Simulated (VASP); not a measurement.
# A VASP study of Ba2TeSe (RPBE): structure first, properties next

What structure does Ba2TeSe take at this level, and what are its properties? The steps: rough relaxation of the start cell, full relaxation (RPBE), single point with fields (RPBE), band structure (RPBE), density of states (RPBE), band structure (RPBE + SOC), field gradients at the nuclei (RPBE), band structure (r2SCAN) and total and projected DOS (RPBE), changed input. The cell is invented: it takes the structure of a Materials Project entry for TePb2Se (space group 166 there), with some of its atoms replaced by other elements, volume scaled by an estimate. It may not be a known or stable phase.

Program: VASP 6.6.1. Level of theory: RPBE; plane waves and PAW (Ba_sv, Te, Se), in the first sound run; inputs show where later runs differ. Results are calculated unless marked as measured.

## 1. Set-up

Before any relaxation, the start is as follows. Symmetry: R-3m, No. 166, trigonal system. The conventional cell has a = 4.572 Å, b = 4.572 Å, c = 22.388 Å, α = 90.00°, β = 90.00°, γ = 120.00°. Nearest to Ba lie 3 Se at 3.17 Å and 3 Te at 3.30 Å. Nearest to Te lie 6 Ba at 3.30 Å. Se has 6 Ba at 3.17 Å nearest. It derives from TePb2Se. it takes the structure of a Materials Project entry for TePb2Se (space group 166 there), with some of its atoms replaced by other elements, volume scaled by an estimate. Farther neighbours and most contacts between anions are not listed.

## 2. Rough relaxation of the start cell

The start is only an estimate, so a cheap relaxation brings it near a minimum before any careful run. RPBE by itself binds more weakly than PBE and expands cells.

Contents of INCAR:

```
SYSTEM = Ba2TeSe
PREC = Normal
ENCUT = 400
EDIFF = 1E-05
NELM = 60
ISMEAR = 0
SIGMA = 0.05
LREAL = .FALSE.
ALGO = Fast
GGA = RP
NBANDS = 22
LORBIT = 11
LWAVE = .FALSE.
LCHARG = .FALSE.
KPAR = 2
IBRION = 2
NSW = 40
ISIF = 3
EDIFFG = -0.04
```

Contents of POSCAR:

```
Ba2TeSe
1.0
    2.2861760000      1.3199240000      7.4625500000
   -2.2861760000      1.3199240000      7.4625500000
    0.0000000000     -2.6398480000      7.4625500000
Ba Te Se
2 1 1
Direct
    0.7446973700      0.7446973700      0.7446973700
    0.2553026300      0.2553026300      0.2553026300
    0.5000000000      0.5000000000      0.5000000000
    0.0000000000      0.0000000000      0.0000000000
```

Contents of KPOINTS:

```
Automatic mesh
0
Gamma
4 4 4
0 0 0
```

Potentials, in the order of the species: Ba_sv, Te and Se (PBE family, release 64).

Run with:

```bash
$ mpirun -np 2 vasp_std
```

The program printed:

```text
[banner, memory and clock lines left out]
running    2 mpi-ranks, on    1 nodes
 distrk:  each k-point on    1 cores,    2 groups
 distr:  one band on    1 cores,    1 groups

 POSCAR found type information on POSCAR BaTeSe
 POSCAR found :  3 types and       4 ions
|                                                                             |
|               ----> ADVICE to this user running VASP <----                  |
|                                                                             |
|     You enforced a specific xc type in the INCAR file but a different       |
|     [... a line on the potential file left out ...]
|     I HOPE YOU KNOW WHAT YOU ARE DOING!                                     |
|                                                                             |

 LDA part: xc-table for (Slater+PW92), standard interpolation
 POSCAR, INCAR and KPOINTS ok, starting setup
 FFT: planning ... GRIDC
 FFT: planning ... GRID_SOFT
 FFT: planning ... GRID
 WAVECAR not read
 entering main loop
       N       E                     dE             d eps       ncg     rms          rms(c)
DAV:   1     0.187009241189E+03    0.18701E+03   -0.11735E+04   572   0.101E+03
DAV:   2    -0.330711625469E+01   -0.19032E+03   -0.17826E+03   770   0.212E+02
DAV:   3    -0.158468856060E+02   -0.12540E+02   -0.12444E+02   756   0.577E+01
DAV:   4    -0.162797663939E+02   -0.43288E+00   -0.43243E+00   906   0.952E+00
DAV:   5    -0.162852214070E+02   -0.54550E-02   -0.54547E-02   704   0.103E+00    0.708E+00
RMM:   6    -0.159806748591E+02    0.30455E+00   -0.56127E-01   573   0.257E+00    0.460E+00
RMM:   7    -0.160327217774E+02   -0.52047E-01   -0.78793E-01   658   0.338E+00    0.126E+00
RMM:   8    -0.160276220828E+02    0.50997E-02   -0.11478E-01   582   0.143E+00    0.326E-01
RMM:   9    -0.160304780468E+02   -0.28560E-02   -0.15756E-02   654   0.635E-01    0.191E-01
RMM:  10    -0.160320404960E+02   -0.15624E-02   -0.43010E-03   676   0.314E-01    0.943E-02
RMM:  11    -0.160321834477E+02   -0.14295E-03   -0.18460E-03   676   0.186E-01    0.393E-02
RMM:  12    -0.160322442478E+02   -0.60800E-04   -0.43394E-04   682   0.787E-02    0.142E-02
RMM:  13    -0.160322641919E+02   -0.19944E-04   -0.14257E-04   606   0.419E-02    0.118E-02
RMM:  14    -0.160322686802E+02   -0.44884E-05   -0.61932E-05   550   0.257E-02
   1 F= -.16032269E+02 E0= -.16032269E+02  d E =-.160323E+02
 curvature:   0.00 expect dE= 0.000E+00 dE for cont linesearch  0.000E+00
 trial: gam= 0.00000 g(F)=  0.138E-04 g(S)=  0.298E+01 ort = 0.000E+00 (trialstep = 0.100E+01)
 search vector abs. value=  0.298E+01
 bond charge predicted
       N       E                     dE             d eps       ncg     rms          rms(c)
DAV:   1    -0.285851713221E+02   -0.12553E+02   -0.34462E+02   584   0.103E+02    0.153E+01
RMM:   2    -0.196666319395E+02    0.89185E+01   -0.18275E+01   598   0.251E+01    0.794E+00
RMM:   3    -0.167724668379E+02    0.28942E+01   -0.15401E+01   596   0.203E+01    0.224E+00
RMM:   4    -0.168816755748E+02   -0.10921E+00   -0.17064E+00   641   0.567E+00    0.189E+00
RMM:   5    -0.168720039915E+02    0.96716E-02   -0.51123E-01   645   0.322E+00    0.599E-01
RMM:   6    -0.168908674909E+02   -0.18863E-01   -0.14692E-01   737   0.122E+00    0.305E-01
RMM:   7    -0.168953859449E+02   -0.45185E-02   -0.34152E-02   776   0.623E-01    0.169E-01
RMM:   8    -0.168972145609E+02   -0.18286E-02   -0.10803E-02   811   0.365E-01    0.592E-02
RMM:   9    -0.168978113646E+02   -0.59680E-03   -0.44864E-03   775   0.241E-01    0.291E-02
RMM:  10    -0.168980383689E+02   -0.22700E-03   -0.18811E-03   785   0.134E-01    0.237E-02
RMM:  11    -0.168981301192E+02   -0.91750E-04   -0.72777E-04   713   0.857E-02    0.245E-02
RMM:  12    -0.168981531206E+02   -0.23001E-04   -0.28292E-04   649   0.534E-02    0.146E-02
RMM:  13    -0.168981651723E+02   -0.12052E-04   -0.10977E-04   535   0.340E-02    0.117E-02
RMM:  14    -0.168981745807E+02   -0.94083E-05   -0.10053E-04   626   0.450E-02    0.700E-03
RMM:  15    -0.168981766181E+02   -0.20374E-05   -0.39967E-05   419   0.211E-02
   2 F= -.16898177E+02 E0= -.16898177E+02  d E =-.865908E+00
[... from here on, the cycles between the ionic steps are left out ...]
   3 F= -.16988764E+02 E0= -.16988764E+02  d E =-.956495E+00
   4 F= -.16988958E+02 E0= -.16988958E+02  d E =-.956689E+00
   5 F= -.16988567E+02 E0= -.16988567E+02  d E =-.956298E+00
   6 F= -.16989878E+02 E0= -.16989878E+02  d E =-.131128E-02
   7 F= -.16990372E+02 E0= -.16990372E+02  d E =-.180535E-02
   8 F= -.16989578E+02 E0= -.16989578E+02  d E =-.101181E-02
   9 F= -.16990408E+02 E0= -.16990408E+02  d E =-.184101E-02
  10 F= -.16990413E+02 E0= -.16990413E+02  d E =-.184592E-02
 curvature:  -0.48 expect dE=-0.290E-03 dE for cont linesearch -0.329E-06
 trial: gam= 0.34654 g(F)=  0.178E-03 g(S)=  0.420E-03 ort = 0.333E-04 (trialstep = 0.116E+01)
 search vector abs. value=  0.818E-03
 bond charge predicted
       N       E                     dE             d eps       ncg     rms          rms(c)
DAV:   1    -0.169918328154E+02   -0.14203E-02   -0.91899E-02   590   0.156E+00    0.180E-01
RMM:   2    -0.169910589509E+02    0.77386E-03   -0.37336E-03   592   0.337E-01    0.792E-02
RMM:   3    -0.169908280568E+02    0.23089E-03   -0.12926E-03   591   0.183E-01    0.269E-02
RMM:   4    -0.169908378614E+02   -0.98046E-05   -0.20884E-04   665   0.637E-02    0.230E-02
RMM:   5    -0.169908385036E+02   -0.64219E-06   -0.29486E-05   413   0.252E-02
  11 F= -.16990839E+02 E0= -.16990839E+02  d E =-.425935E-03
 trial-energy change:   -0.000426  1 .order   -0.000487   -0.000706   -0.000268
 step:   1.8632(harm=  1.8632)  dis= 0.00722  next Energy=   -16.990981 (dE=-0.568E-03)
 reached required accuracy - stopping structural energy minimisation
```

Wall time 58 s (2 MPI ranks of Intel Xeon 6975P-C (Granite Rapids), shared host); peak memory 0.49 GiB; 1.9 min of CPU time.

The logs omit lines about the potential files and the build; timing stands in the text.

Parts of OUTCAR (step 2):

```text
ion  position               nearest neighbor table
   1  0.745  0.745  0.745-   4 3.17   4 3.17   4 3.17   3 3.30   3 3.30   3 3.30   2 4.38   2 4.38
                             2 4.38
   2  0.255  0.255  0.255-   4 3.17   4 3.17   4 3.17   3 3.30   3 3.30   3 3.30   1 4.38   1 4.38
                             1 4.38
   3  0.500  0.500  0.500-   2 3.30   1 3.30   2 3.30   2 3.30   1 3.30   1 3.30
   4  0.000  0.000  0.000-   1 3.17   2 3.17   1 3.17   1 3.17   2 3.17   2 3.17

  LATTYP: Found a trigonal (rhomboedric) cell.
 ALAT       =     7.9157092273
 COS(alpha) =     0.8331717274

 Subroutine GETGRP returns: Found 12 space group operations
 (whereof 12 operations were pure point group operations)

The static configuration has the point symmetry D_3d.

 Found     13 irreducible k-points:

   k-points           NKPTS =     13   k-points in BZ     NKDIM =     13   number of bands    NBANDS=     22

   dimension x,y,z NGX =    40 NGY =   40 NGZ =   40
   dimension x,y,z NGXF=    80 NGYF=   80 NGZF=   80

   ENCUT  =  400.0 eV  29.40 Ry    5.42 a.u.  12.91 12.91 12.91*2*pi/ulx,y,z

   NELECT =      32.0000    total number of electrons

 k-points in reciprocal lattice and weights: Automatic mesh
   0.00000000  0.00000000  0.00000000       0.016
   0.25000000 -0.00000000  0.00000000       0.094
   0.50000000 -0.00000000  0.00000000       0.047
   0.25000000  0.25000000  0.00000000       0.094
   0.50000000  0.25000000  0.00000000       0.188
  -0.25000000  0.25000000  0.00000000       0.094
   0.50000000  0.50000000  0.00000000       0.047
   0.25000000  0.25000000  0.25000000       0.031
   0.50000000  0.25000000  0.25000000       0.094
  -0.25000000  0.25000000  0.25000000       0.094
   0.50000000  0.50000000  0.25000000       0.094
  -0.25000000  0.50000000  0.25000000       0.094
   0.50000000  0.50000000  0.50000000       0.016

 average (electrostatic) potential at core
       1 -37.8004       2 -37.8004       3 -90.9073       4 -54.9435

 E-fermi :   1.8716

 k-point     1 :       0.0000    0.0000    0.0000
  band No.  band energies     occupation
    ...
     12       0.4611      2.00000
     13       0.4611      2.00000
     14       1.4856      2.00000
     15       1.5974      2.00000
     16       1.5974      2.00000
     17       4.3096      0.00000
     18       4.8079      0.00000
     19       4.8079      0.00000
     20       4.8128      0.00000
     21       5.4029      0.00000
    ...

 k-point     2 :       0.2500   -0.0000    0.0000
  band No.  band energies     occupation
    ...
     12       0.3139      2.00000
     13       0.5487      2.00000
     14       0.7300      2.00000
     15       1.0988      2.00000
     16       1.2928      2.00000
     17       4.4766      0.00000
     18       5.1667      0.00000
     19       5.4655      0.00000
     20       5.7323      0.00000
     21       5.7545      0.00000
    ...

 k-point     3 :       0.5000   -0.0000    0.0000
  band No.  band energies     occupation
    ...
     12       0.2167      2.00000
     13       0.5860      2.00000
     14       0.6174      2.00000
     15       0.7220      2.00000
     16       1.0701      2.00000
     17       4.4321      0.00000
     18       4.6314      0.00000
     19       6.3710      0.00000
     20       6.7265      0.00000
     21       6.7977      0.00000
    ...

  Total        0.0323851      0.0323851      0.0535925      0.0000000      0.0000000      0.0000000
  in kB        0.3048986      0.3048984      0.5045622      0.0000000      0.0000000      0.0000000
  external PRESSURE =       0.3714531 kB  Pullay stress =       0.0000000 kB

  energy-cutoff  :      400.00
  volume of cell :      170.18
      direct lattice vectors                 reciprocal lattice vectors
     2.466681426  1.424138779  8.073903663     0.202701490  0.117029793  0.041285275
    -2.466681426  1.424138779  8.073903663    -0.202701490  0.117029793  0.041285275
    -0.000000000 -2.848277558  8.073903663     0.000000000 -0.234059586  0.041285275

 POSITION                                       TOTAL-FORCE (eV/Angst)
 -----------------------------------------------------------------------------------
     -0.00000      0.00000     18.05314        -0.000000     -0.000000      0.016070
     -0.00000      0.00000      6.16857         0.000000      0.000000     -0.016070
     -0.00000      0.00000     12.11086        -0.000000     -0.000000     -0.000000
     -0.00000      0.00000     24.22171        -0.000000     -0.000000     -0.000000
 -----------------------------------------------------------------------------------
    total drift:                                0.000000      0.000000      0.000000

  FREE ENERGIE OF THE ION-ELECTRON SYSTEM (eV)
  ---------------------------------------------------
  free  energy   TOTEN  =       -16.9908385036 eV

  energy  without entropy=      -16.9908385036  energy(sigma->0) =      -16.99083850

 reached required accuracy - stopping structural energy minimisation

 total charge
# of ion       s       p       d       tot
------------------------------------------
    1        2.008   5.625   0.235   7.868
    2        2.008   5.625   0.235   7.868
    3        1.335   2.130   0.003   3.467
    4        1.432   2.420   0.002   3.854
--------------------------------------------------
tot          6.782  15.800   0.475  23.057

[... 3 further parts left out ...]
```

The gap is read on the k-mesh alone, so it is an upper bound where the band edges lie off the mesh. Harder data sets than Ba_sv exist (the GW ones), and pressures, volumes and forces can shift noticeably with them. This relaxation is a rough one on cheap settings, only to bring the start near its minimum. The PAW data sets were made with PBE, which is usual practice but a small mismatch for other functionals. After so large a change of volume the plane waves of the start cell no longer fit, so the final stress carries a basis-set error. The run keeps the 12 symmetry operations of its start, so it cannot find a distortion of lower symmetry.

Relaxation path:

| step | energy less that of the first step (eV) | largest force (eV/Å) | pressure (GPa) | volume (Å³) |
| --- | --- | --- | --- | --- |
| 1 | 0.0000 | 0.0120 | 10.76 | 135.11 |
| 2 | -0.8659 | 0.1276 | -1.89 | 184.52 |
| 3 | -0.9565 | 0.1052 | 0.10 | 169.59 |
| 4 | -0.9567 | 0.1063 | 0.02 | 170.33 |
| 5 | -0.9563 | 0.1076 | -0.11 | 171.09 |
| 6 | -0.9576 | 0.0781 | -0.04 | 170.43 |
| 7 | -0.9581 | 0.0469 | 0.03 | 169.85 |
| 8 | -0.9573 | 0.0084 | 0.26 | 168.70 |
| 9 | -0.9581 | 0.0381 | 0.16 | 169.59 |
| 10 | -0.9581 | 0.0430 | 0.10 | 169.70 |
| 11 | -0.9586 | 0.0161 | 0.04 | 170.18 |

| conventional cell, symmetrised | before | after | change |
| --- | --- | --- | --- |
| a (Å) | 4.572 | 4.933 | +7.9 % |
| b (Å) | 4.572 | 4.933 | +7.9 % |
| c (Å) | 22.388 | 24.222 | +8.2 % |
| volume (Å³/atom) | 33.78 | 42.54 | +26.0 % |

The atoms that moved most (Å, as changes of fractional coordinates times the final cell):

| atom | dx | dy | dz | length |
| --- | --- | --- | --- | --- |
| Ba1 | 0.000 | 0.000 | 0.015 | 0.015 |
| Ba2 | 0.000 | 0.000 | -0.015 | 0.015 |

Final coordinates:

```
Ba Te Se
1.0
     2.46668    1.42414    8.07390
    -2.46668    1.42414    8.07390
     0.00000   -2.84828    8.07390
Ba Te Se
2 1 1
Direct
  0.74533 0.74533 0.74533
  0.25467 0.25467 0.25467
  0.50000 0.50000 0.50000
  0.00000 0.00000 0.00000
```

Numbers from this step:

```yaml
electrons: 32
bands: 22
irreducible_k_points: 13
symmetry_operations: 12
free_energy_toten: -16.99 eV
fermi_energy: 1.872 eV
pressure: 0.03715 GPa
metallic: no
valence_top_at_k: 0, 0, 0
conduction_bottom_at_k: 0.5, 0.5, 0
least_direct_gap_at_k: 0.5, 0.5, 0
scf_cycles_over_all_ionic_steps: 81
gap_on_the_k_mesh: 1.858 eV
least_direct_gap_on_the_k_mesh: 2.192 eV
```

It ends with a largest force of 0.016 eV/Å and a pressure of 0.04 GPa.

(Continued in part 2 of 5.)

[Lines on the potential files, build, host, timing and source positions are cut from VASP's logs without a mark.]

[Logs are printed without paths, hosts, clocks, repeated set-up lines and the standing remarks that a program may print on its own settings, such as how far it seeks lower states.]

[Hosts, paths, dates, database ids (printed as entryN), source tags and the programs' standing remarks are cut or masked in the printed files.]

[A measured line is paired with the nearest computed mode of its activity, which favours agreement.]

[In band tables of VASP the shares of atoms and orbitals are scaled to a sum of 1 inside the atoms' spheres.]
